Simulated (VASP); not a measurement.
A run of VASP 6.6.1 is set up as follows.

The input INCAR:

```
PREC     = Accurate       # precision mode
ENCUT    = 520            # plane-wave cutoff, eV
EDIFF    = 1E-7           # SCF threshold, eV
ISMEAR   = 0              # smearing method
SIGMA    = 0.15           # smearing width, eV
LREAL    = F              # projectors in reciprocal space
LASPH    = T              # aspherical terms in the spheres
NELM     = 80             # most SCF steps
ALGO     = Fast           # electronic algorithm
ISIF     = 2              # what is computed and relaxed
LWAVE    = F              # write WAVECAR
LCHARG   = F              # write CHGCAR
GGA      = PE             # functional
NBANDS   = 14             # bands
```

The input KPOINTS:

```
regular mesh
0
Gamma
  22 22 22
```

Contents of POSCAR:

```
Rh
1.0
    0.0000000000      1.8924514654      1.7518423215
    1.8924514654      0.0000000000      1.7518423215
    1.8924514654      1.8924514654      0.0000000000
Rh
1
Direct
    0.0000000000      0.0000000000      0.0000000000
```

Potentials or basis: VASP PAW PBE potentials, release 64 (Rh_pv).

The run is started by

```sh
$ cat potpaw_PBE.64/Rh_pv/POTCAR > POTCAR
$ mpirun -np 1 vasp_std > vasp.out
```

(1) What does it give for the pressure?

(2) Predict the band gap on the k mesh.

Results:

(1) 39.9 GPa.

(2) none (metal or under the smearing width).

Caveat: the pressure on the cell as given is tens of GPa.

The PBE single point behind this needed 62 s of wall time on one MPI rank of Intel Xeon 6975P-C (Granite Rapids). The host was shared, so the time is rough.
